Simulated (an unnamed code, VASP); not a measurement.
# Ba2HN in two plane-wave programs

One calculation is typed for both programs; each brings its own data sets and cutoff. How far apart do they land?

Main program and level: unnamed code; plane waves, with VASP 6.6.1 beside it; single point at PBE, dielectric response at PBE and single point at PBE, spin-orbit coupling.

## (1) Set-up

The structure is trigonal, space group R-3m (No. 166). Conventional cell: a = 4.026 Å, b = 4.026 Å, c = 20.493 Å, α = 90.00°, β = 90.00°, γ = 120.00°. Nearest to Ba lie 3 N at 2.77 Å and 3 H at 3.01 Å. Nearest to N lie 6 Ba at 2.77 Å. Nearest to H lie 6 Ba at 3.01 Å. Farther neighbours and most contacts between anions are not listed.

As a file:

```
Ba N H
1.0
     2.01300    1.16221    6.83100
    -2.01300    1.16221    6.83100
     0.00000   -2.32441    6.83100
Ba N H
2 1 1
Direct
  0.75996 0.75996 0.75996
  0.24004 0.24004 0.24004
  0.50000 0.50000 0.50000
  0.00000 0.00000 0.00000
```

## (2) the unnamed code: single point, PBE

The unnamed code runs on its default PAW (the set named soft_2) files.

A single point gives forces, pressure and levels at one fixed geometry, so differences don't come from the geometry; what else differs is listed under the comparison.

File input.yaml:

```yaml
crystal:
  lattice:
    - [2.013, 1.1622060919, 6.831]
    - [-2.013, 1.1622060919, 6.831]
    - [0.0, -2.3244121838, 6.831]
  atoms:
    - { symbol: Ba, position: [0.75996, 0.75996, 0.75996] }
    - { symbol: Ba, position: [0.24004, 0.24004, 0.24004] }
    - { symbol: "N", position: [0.5, 0.5, 0.5] }
    - { symbol: H, position: [0.0, 0.0, 0.0] }
hamiltonian:
  xc: pbe
  pseudopotentials: { kind: paw }
kpoints:
  mp_grid: { grid: [9, 9, 9] }
scf:
  occupations: { method: gaussian, width: 0.05 }
  n_extra_bands: 5
output:
  forces: true
  stress: true
  eigenvalues: true
```

Run with:

```bash
$ dft run input.yaml --threads 2 --pin off --max-ram 4608MiB --backend cpu --events-out ev --progress --plain --runs-dir out
```

Numbers of over 12 decimals in the logs are rounded to 6 here.

The log of the run:

```text
basis.fft_grid_basis auto: the FFT boxes are laid along the combinations [[1, 0, -1], [0, 1, -1], [0, 0, 1]] of the cell's own vectors, 4.026, 4.026 and 7.216 Å long. The dense box has 27×27×50 points. Along the cell's own vectors, as sized, it would have 50×50×50, 3.43 times as many. Of the 12 symmetry operations that the crystal satisfies within crystal.symmetry.tolerance (time reversal apart; of a slab, those that [...]
scf.n_extra_bands = 5 over 13 filled bands (N_el = 26.0): the run solves 18 bands
Engine: dft, aarch64-unknown-linux-gnu
Pseudopotentials: kind: paw
Pseudopotential: Ba, paw, valence charge 10, recommended cutoff 420 eV (normal), Ba.paw
Pseudopotential: N, paw, valence charge 5, recommended cutoff 420 eV (normal), N.paw
Pseudopotential: H, paw, valence charge 1, recommended cutoff 420 eV (normal), H.paw
Functional definition: PBE
  parameter kappa = 0.804
  parameter beta = 0.066725
  exchange = pbe_x(kappa = kappa, mu = beta*pi^2/3)
  correlation = pbe_c(beta = beta)
Crystal: 4 atoms, lattice volume = 95.888 Å³
Basis set: ecut = 420 eV, 1895 PW (Γ), FFT grids on a1−a3, a2−a3, a3, exchange–correlation on 54×54×100 points (8 copies of the dense FFT grid, shifted against one another)
Bands: 18, of which v1, the nominal top of the filled ones, is band 13 counted from 1 (12 counted from 0)
Symmetry: 12 space group operations
Space group: R-3m (ITA 166), of the structure as read, at distance tolerance 4.6e-5 Å
k-points: 85 of 729
Non-local potential: Ba, projectors of the file, l = 0: 3, l = 1: 2, l = 2: 2, l = 3: 2
Non-local potential: N, projectors of the file, l = 0: 2, l = 1: 2, l = 2: 1
Non-local potential: H, projectors of the file, l = 0: 2, l = 1: 1
PAW form: soft (Blöchl's): semilocal exchange-correlation on the pseudo side does not see the compensation charge
PAW one-centre angular grid: Ba, 194 points (default); XC on 64 Gauss nodes
PAW one-centre angular grid: N, 110 points (default); XC on 64 Gauss nodes
PAW one-centre angular grid: H, 110 points (default); XC on 64 Gauss nodes
Initial density: superposition of atomic densities (neutral atoms: chi_scale 0, normalization atom), corrected by the library's trained network
Initial wavefunctions: pseudopotential atomic-orbital guess
Functional: x = pbe(κ = 0.804, μ = 0.219515), c = pbe(β = 0.066725)
SCF iter   1: F=—  HF=-12300.989360 eV  |F-HF|=—  |Δ(HF+E_count)|=         —  Δρ=1.50e-3  dr2=2.12e-3  ethr=1.77e-3  ⟨swp⟩=7.2  Hψ=9623  notcnv=0
preconditioner: auto → Resta (q_TF=auto, 2.195 Å⁻¹)  ε∞=3.5  [insulator: Δε(μ)=1.164 eV  Ē_g=11.294 eV  σ=0.050 eV  W_gap=1.00  n_scr=22 (ndim 8)  ℏωp=17.8 eV  f_vac=0.000  D(μ)=0.00/eV (n_scr^D=0)  ε∞_Penn≈3.5]
SCF iter   2: F=—  HF=-12300.989608 eV  |F-HF|=—  |Δ(HF+E_count)|=   2.48e-4  Δρ=8.17e-4  dr2=1.17e-3  ethr=8.16e-6  ⟨swp⟩=2.0  Hψ=2965  notcnv=0
SCF iter   3: F=—  HF=-12300.989685 eV  |F-HF|=—  |Δ(HF+E_count)|=   7.62e-5  Δρ=5.32e-4  dr2=3.34e-4  ethr=4.52e-6  ⟨swp⟩=2.0  Hψ=1785  notcnv=0
SCF iter   4: F=—  HF=-12300.989786 eV  |F-HF|=—  |Δ(HF+E_count)|=   1.02e-4  Δρ=3.33e-4  dr2=1.23e-4  ethr=1.28e-6  ⟨swp⟩=2.9  Hψ=2381  notcnv=0
SCF iter   5: F=—  HF=-12300.989789 eV  |F-HF|=—  |Δ(HF+E_count)|=   3.29e-6  Δρ=1.13e-4  dr2=1.57e-5  ethr=4.73e-7  ⟨swp⟩=2.0  Hψ=1736  notcnv=0
SCF iter   6: F=—  HF=-12300.989804 eV  |F-HF|=—  |Δ(HF+E_count)|=   1.47e-5  Δρ=1.35e-5  dr2=2.79e-7  ethr=6.04e-8  ⟨swp⟩=2.0  Hψ=2291  notcnv=0
SCF iter   7: F=-12300.989804 eV  HF=-12300.989804 eV  |F-HF|=3.53e-9  |Δ(HF+E_count)|=   1.46e-7  Δρ=3.89e-6  dr2=2.27e-8  ethr=3.85e-10  ⟨swp⟩=9.1  Hψ=8307  notcnv=0
SCF 1 converged in 7 iterations: F = -12300.989804 eV  dr2 = 2.27e-8
  greatest PAW one-centre occupation: 0.956 electrons in one spin orbital (limit 2), on the Ba atom at site 1 (counted from 0), in its partial waves of l = 0
SCF converged after 7 iterations
Free energy (F): -12300.989804 eV
Harris-Foulkes:  -12300.989804 eV  (|F-HF|=3.53e-9)
Internal energy: -12300.989804 eV  (E = F + TS)
E sigma→0 (E₀):  -12300.989804 eV
Fermi energy:    8.344590 eV
--- Per-component energies (eV) ---
  E_band       = -79.851989
  E_kinetic    = 479.437062
  E_local      = -901.942350  (includes V_loc(G=0)·N_el)
  E_nonlocal   = 161.511915
  E_hartree    = 316.289587
  E_xc         = -406.641351
  E_vxc        = -361.123943  (∫ρ·V_xc dr)
  E_paw        = -10578.728588  (= ΣΔE_a)
  E_vpaw       = -90.313871  (= ΣTr[D̂ρ^β])
  E_aug_tail   = -0.001006  (compensation charges beyond the density's cutoff)
  E_ewald      = -1370.915073
  E_smearing   = -0.000000  (= −TS)
  E_closure    = -0.000000  (closes the sum)
  Σ components = -12300.989804   (vs F -12300.989804, Δ=0.00e0)
--- Forces (eV/Å), atoms counted from 1 ---
  atom   1  Ba     0.00000000    -0.00000000     0.06876622
  atom   2  Ba     0.00000000     0.00000000    -0.06876622
  atom   3  N     -0.00000000     0.00000000     0.00000000
  atom   4  H     -0.00000000    -0.00000000     0.00000000
  max |Σ_I F_I| component: 2.63e-29 eV/Å
--- Stress (GPa, compression-positive) ---
        0.076390       0.000000       0.000000
        0.000000       0.076390       0.000000
        0.000000       0.000000       0.404960
  P = ⅓ Tr σ = 0.1859 GPa (1.859 kbar)
--- Band table (eV; the first three rows and the last of 85) ---
  k-point 0: bands = [... 9 lower, 4.8536, 6.2973, 7.1278, 7.1278, 10.9341, 11.0723, 11.3567, 11.3567, ... 1 higher]
  k-point 1: bands = [... 9 lower, 4.8396, 6.4947, 7.1851, 7.2728, 10.5321, 11.0666, 11.2595, 11.4845, ... 1 higher]
  k-point 2: bands = [... 9 lower, 4.9494, 6.8725, 7.3081, 7.3868, 10.0171, 10.5485, 11.1810, 11.8040, ... 1 higher]
  k-point 84: bands = [... 9 lower, 4.8862, 6.9065, 7.1069, 7.2001, 9.8071, 10.3538, 11.5763, 11.7219, ... 1 higher]
```

Wall time 8.7 s (2 threads of Arm Neoverse N1, shared host); peak memory 0.4 GiB; 17 s of CPU time.

The run ends at a pressure of 0.19 GPa, with forces up to 0.069 eV/Å.

## (3) VASP: single point, PBE

The same cell, functional, mesh and smearing now go to VASP, with its own data sets and cutoff.

Lines of VASP's logs that name or quote its potential files are left out.

File INCAR:

```
SYSTEM = Ba2HN
PREC = Accurate
ENCUT = 520
EDIFF = 1E-07
NELM = 100
ISMEAR = 0
SIGMA = 0.05
LREAL = .FALSE.
ALGO = Normal
GGA = PE
NBANDS = 56
LWAVE = .FALSE.
LCHARG = .FALSE.
KPAR = 4
LOPTICS = .TRUE.
NEDOS = 2000
CSHIFT = 0.1
```

File POSCAR:

```
Ba2HN
1.0
    2.0130000000      1.1622060919      6.8310000000
   -2.0130000000      1.1622060919      6.8310000000
    0.0000000000     -2.3244121838      6.8310000000
Ba N H
2 1 1
Direct
    0.7599600000      0.7599600000      0.7599600000
    0.2400400000      0.2400400000      0.2400400000
    0.5000000000      0.5000000000      0.5000000000
    0.0000000000      0.0000000000      0.0000000000
```

File KPOINTS:

```
Automatic mesh
0
Gamma
9 9 9
0 0 0
```

PAW data sets: Ba_sv_GW, N and H (PBE family, release 64).

Run with:

```bash
$ mpirun -np 4 vasp_std
```

The log of the run:

```text
[banner, memory and clock lines left out]
running    4 mpi-ranks, on    1 nodes
 distrk:  each k-point on    1 cores,    4 groups
 distr:  one band on    1 cores,    1 groups

 POSCAR found type information on POSCAR BaN H
 POSCAR found :  3 types and       4 ions
 LDA part: xc-table for (Slater+PW92), standard interpolation
 POSCAR, INCAR and KPOINTS ok, starting setup
 FFT: planning ... GRIDC
 FFT: planning ... GRID_SOFT
 FFT: planning ... GRID
 WAVECAR not read
 entering main loop
       N       E                     dE             d eps       ncg     rms          rms(c)
DAV:   1     0.237515957682E+03    0.23752E+03   -0.79791E+03  9520   0.420E+02
DAV:   2     0.465579985173E+01   -0.23286E+03   -0.20382E+03 10032   0.146E+02
DAV:   3    -0.251404133833E+02   -0.29796E+02   -0.28714E+02 11080   0.556E+01
DAV:   4    -0.266531503823E+02   -0.15127E+01   -0.15054E+01 15112   0.156E+01
DAV:   5    -0.266650278743E+02   -0.11877E-01   -0.11876E-01 14584   0.230E+00    0.127E+01
DAV:   6    -0.210999537879E+02    0.55651E+01   -0.25763E+01 15592   0.103E+01    0.788E+00
DAV:   7    -0.204317230911E+02    0.66823E+00   -0.27092E+00 14336   0.410E+00    0.357E+00
DAV:   8    -0.202872729725E+02    0.14445E+00   -0.70158E-01 13232   0.213E+00    0.121E+00
DAV:   9    -0.202863338979E+02    0.93907E-03   -0.65562E-02 14024   0.716E-01    0.643E-01
DAV:  10    -0.202925752860E+02   -0.62414E-02   -0.21831E-02 12912   0.388E-01    0.311E-01
DAV:  11    -0.202910507078E+02    0.15246E-02   -0.24425E-03 13184   0.126E-01    0.142E-01
DAV:  12    -0.202910318743E+02    0.18834E-04   -0.42049E-04 13272   0.582E-02    0.649E-02
DAV:  13    -0.202909954960E+02    0.36378E-04   -0.90652E-05 13848   0.264E-02    0.215E-02
DAV:  14    -0.202909979362E+02   -0.24402E-05   -0.12578E-05 13584   0.103E-02    0.696E-03
DAV:  15    -0.202909983239E+02   -0.38769E-06   -0.13158E-06 11312   0.287E-03    0.332E-03
DAV:  16    -0.202909983216E+02    0.22994E-08   -0.16030E-07 13192   0.106E-03
   1 F= -.20290998E+02 E0= -.20290998E+02  d E =-.164804E-11
 optical routines
 imaginary and real dielectric function
 recalculating local potential from charge density
 direction            1
 direction            2
 direction            3
```

OUTCAR, selected parts (step 3):

```text
ion  position               nearest neighbor table
   1  0.760  0.760  0.760-
   2  0.240  0.240  0.240-
   3  0.500  0.500  0.500-
   4  0.000  0.000  0.000-

  LATTYP: Found a trigonal (rhomboedric) cell.
 ALAT       =     7.2156394727
 COS(alpha) =     0.8443432731

 Subroutine GETGRP returns: Found 12 space group operations
 (whereof 12 operations were pure point group operations)

The static configuration has the point symmetry D_3d.

 Found     85 irreducible k-points:

   k-points           NKPTS =     85   k-points in BZ     NKDIM =     85   number of bands    NBANDS=     56

   dimension x,y,z NGX =    54 NGY =   54 NGZ =   54
   dimension x,y,z NGXF=   108 NGYF=  108 NGZF=  108

   ENCUT  =  520.0 eV  38.22 Ry    6.18 a.u.  13.42 13.42 13.42*2*pi/ulx,y,z

   NELECT =      26.0000    total number of electrons

 k-points in reciprocal lattice and weights: Automatic mesh
   0.00000000  0.00000000  0.00000000       0.001
   0.11111111  0.00000000 -0.00000000       0.008
   0.22222222 -0.00000000  0.00000000       0.008
   0.33333333  0.00000000  0.00000000       0.008
   0.44444444 -0.00000000  0.00000000       0.008
   0.11111111  0.11111111 -0.00000000       0.008
   0.22222222  0.11111111  0.00000000       0.016
   0.33333333  0.11111111  0.00000000       0.016
   0.44444444  0.11111111  0.00000000       0.016
[...]
0.44444444  0.44444444  0.44444444       0.003
  -0.44444444  0.44444444  0.44444444       0.008

 average (electrostatic) potential at core
       1 -81.3799       2 -81.3799       3 -61.9597       4 -30.4966

 E-fermi :   4.4700

 k-point     1 :       0.0000    0.0000    0.0000
  band No.  band energies     occupation
    ...
      9      -5.7114      2.00000
     10       1.3346      2.00000
     11       2.7806      2.00000
     12       3.6129      2.00000
     13       3.6129      2.00000
     14       7.4173      0.00000
     15       7.5553      0.00000
     16       7.8398      0.00000
     17       7.8398      0.00000
     18       8.8421      0.00000
    ...

 k-point     2 :       0.1111    0.0000   -0.0000
  band No.  band energies     occupation
    ...
      9      -5.6120      2.00000
     10       1.3208      2.00000
     11       2.9780      2.00000
     12       3.6700      2.00000
     13       3.7573      2.00000
     14       7.0150      0.00000
     15       7.5496      0.00000
     16       7.7427      0.00000
     17       7.9677      0.00000
     18       8.3811      0.00000
    ...

 k-point     3 :       0.2222   -0.0000    0.0000
  band No.  band energies     occupation
    ...
      9      -5.5077      2.00000
     10       1.4307      2.00000
     11       3.3558      2.00000
     12       3.7928      2.00000
     13       3.8707      2.00000
     14       6.4999      0.00000
     15       7.0307      0.00000
     16       7.6643      0.00000
     17       8.2873      0.00000
     18       8.5571      0.00000
    ...

  Total        0.0186063      0.0186063      0.2097388      0.0000000      0.0000000      0.0000000
  in kB        0.3108911      0.3108911      3.5045072      0.0000000      0.0000000      0.0000000
  external PRESSURE =       1.3754298 kB  Pullay stress =       0.0000000 kB

  energy-cutoff  :      520.00
  volume of cell :       95.89
      direct lattice vectors                 reciprocal lattice vectors
     2.013000000  1.162206092  6.831000000     0.248385494  0.143405432  0.048797150
    -2.013000000  1.162206092  6.831000000    -0.248385494  0.143405432  0.048797150
     0.000000000 -2.324412184  6.831000000     0.000000000 -0.286810864  0.048797150

 POSITION                                       TOTAL-FORCE (eV/Angst)
 -----------------------------------------------------------------------------------
      0.00000      0.00000     15.57386         0.000000     -0.000000      0.065576
      0.00000      0.00000      4.91914         0.000000      0.000000     -0.065576
      0.00000      0.00000     10.24650         0.000000      0.000000      0.000000
      0.00000      0.00000      0.00000        -0.000000      0.000000     -0.000000
 -----------------------------------------------------------------------------------
    total drift:                                0.000000     -0.000000     -0.000000

  FREE ENERGIE OF THE ION-ELECTRON SYSTEM (eV)
  ---------------------------------------------------
  free  energy   TOTEN  =       -20.2909983216 eV

  energy  without entropy=      -20.2909983216  energy(sigma->0) =      -20.29099832

 plasma frequency squared (from intraband transitions) (eV^2)
  --------------------------------------------------------------------------------------
       0.000       0.000       0.000
       0.000       0.000      -0.000
       0.000      -0.000       0.000

[... 3 further parts left out ...]
```

## (4) Differences

Known differences besides the potentials themselves: the cutoff is 420 eV in the unnamed code and 520 eV in VASP; VASP leaves aspherical gradient terms in its spheres out (LASPH is not set), the unnamed code keeps them. Total energies have different zeros and are not compared.

The two programs side by side:

```
              quantity  unnamed  VASP  difference
gap on the k mesh (eV)   1.162  1.161      +0.001
```

Forces (eV/Å; atoms numbered as in POSCAR):

```
atom       unnamed x, y, z          VASP x, y, z
 Ba1   0.000, 0.000, 0.069   0.000, 0.000, 0.066
 Ba2  0.000, 0.000, -0.069  0.000, 0.000, -0.066
  N3   0.000, 0.000, 0.000   0.000, 0.000, 0.000
  H4   0.000, 0.000, 0.000   0.000, 0.000, 0.000
```

The forces differ by 1.3 meV/Å r.m.s., which is 4.9 % of the r.m.s. force of 0.03 eV/Å (both taken over all components). Not compared: the pressure (VASP's GW data sets at this cutoff don't carry it). A gap on the mesh is an upper bound, since the band edges may lie between its points.

## (5) VASP: dielectric response, PBE

The response to a field tests empty states and converges slowly with the mesh.

File INCAR:

```
SYSTEM = Ba2HN
PREC = Accurate
ENCUT = 520
EDIFF = 1E-08
NELM = 100
ISMEAR = 0
SIGMA = 0.01
LREAL = .FALSE.
ALGO = Normal
GGA = PE
NBANDS = 19
LWAVE = .FALSE.
LCHARG = .FALSE.
KPAR = 4
LEPSILON = .TRUE.
```

POSCAR is that of step 3.

KPOINTS is that of step 3.

Run with:

```bash
$ mpirun -np 4 vasp_std
```

The log of the run:

```text
[... set-up lines as in an earlier step ...]
 entering main loop
       N       E                     dE             d eps       ncg     rms          rms(c)
DAV:   1     0.299420684143E+03    0.29942E+03   -0.96192E+03  3230   0.124E+03
DAV:   2     0.152616791381E+02   -0.28416E+03   -0.27785E+03  5158   0.469E+02
DAV:   3    -0.251299172971E+02   -0.40392E+02   -0.39061E+02  5641   0.186E+02
DAV:   4    -0.266490268527E+02   -0.15191E+01   -0.15159E+01  5588   0.459E+01
[...]
DAV:  17    -0.202909983432E+02    0.82278E-07   -0.10772E-07  4016   0.218E-03    0.540E-04
DAV:  18    -0.202909983317E+02    0.11461E-07   -0.10886E-08  3812   0.932E-04    0.137E-04
DAV:  19    -0.202909983243E+02    0.73840E-08   -0.29238E-09  2358   0.779E-04
   1 F= -.20290998E+02 E0= -.20290998E+02  d E =-.157968E-12
 Linear response reoptimize wavefunctions to high precision
DAV:   1    -0.202909983319E+02   -0.75347E-08   -0.11892E-09  2741   0.614E-04
DAV:   2    -0.202909983319E+02   -0.31832E-10   -0.49974E-10  2338   0.458E-04
 Linear response G [H, r] |phi>, progress :
  Direction:   1
[...]
RMM:  14    -0.174914961542E+01   -0.81124E-06   -0.37738E-07 13285   0.707E-04    0.115E-05
RMM:  15    -0.174914992783E+01   -0.31241E-06   -0.30471E-07 12542   0.693E-04    0.353E-06
 change of polarisation eV/A/(eV/A) component  2 :     0.004     3.154    -0.000
 dielectric tensor                  component  2 :     0.008     6.952    -0.000
 Linear response to external field, progress :
  Direction:   3
       N       E                     dE             d eps       ncg     rms          rms(c)
RMM:   1    -0.624564676600E+00   -0.62456E+00    0.61866E-01  4102   0.131E+01
RMM:   2    -0.163426098958E+01   -0.10097E+01   -0.50369E-01  6179   0.287E+00    0.187E+00
RMM:   3    -0.144656667832E+01    0.18769E+00   -0.13448E-01  6741   0.225E+00    0.107E+00
RMM:   4    -0.149223576145E+01   -0.45669E-01   -0.23022E-01  7249   0.196E+00    0.452E-01
[...]
RMM:  14    -0.155371075617E+01    0.23325E-05    0.93381E-06  6258   0.778E-04    0.343E-05
RMM:  15    -0.155371277650E+01   -0.20203E-05    0.53000E-06  5779   0.743E-04    0.251E-05
RMM:  16    -0.155371255944E+01    0.21706E-06    0.66609E-06  5448   0.731E-04    0.595E-06
 change of polarisation eV/A/(eV/A) component  3 :     0.228     0.100     2.798
 dielectric tensor                  component  3 :     0.430     0.190     6.280
 Born effective charges drift removed
```

OUTCAR, selected parts (step 5):

```text
  Total        0.0187870      0.0187870      0.2098614      0.0000000      0.0000000     -0.0000000
  in kB        0.3139108      0.3139108      3.5065554      0.0000000      0.0000000     -0.0000000
  external PRESSURE =       1.3781257 kB  Pullay stress =       0.0000000 kB

 POSITION                                       TOTAL-FORCE (eV/Angst)
 -----------------------------------------------------------------------------------
      0.00000      0.00000     15.57386         0.000000     -0.000000      0.065507
      0.00000      0.00000      4.91914         0.000000      0.000000     -0.065507
      0.00000      0.00000     10.24650         0.000000     -0.000000      0.000000
      0.00000      0.00000      0.00000         0.000000     -0.000000     -0.000000
 -----------------------------------------------------------------------------------
    total drift:                                0.000000      0.000000     -0.000000

 MACROSCOPIC STATIC DIELECTRIC TENSOR (including local field effects in DFT)
 ------------------------------------------------------
           6.952276     0.000000    -0.000000
           0.000000     6.952276     0.000000
           0.000000     0.000000     6.280483
 ------------------------------------------------------

[... 1 part as in an earlier step ...]

[... 1 further part left out ...]
```

The dielectric response converges more slowly with the mesh than energies do, so tensor and charges may still move on a finer one.

(Part 1 of 2 ends here.)

[Lines on the potential files, build, host, timing and source positions are cut from VASP's logs without a mark.]

[Logs are printed without paths, hosts, clocks, repeated set-up lines and the standing remarks that a program may print on its own settings, such as how far it seeks lower states.]

[Hosts, paths, dates, database ids (printed as entryN), source tags and the programs' standing remarks are cut or masked in the printed files.]
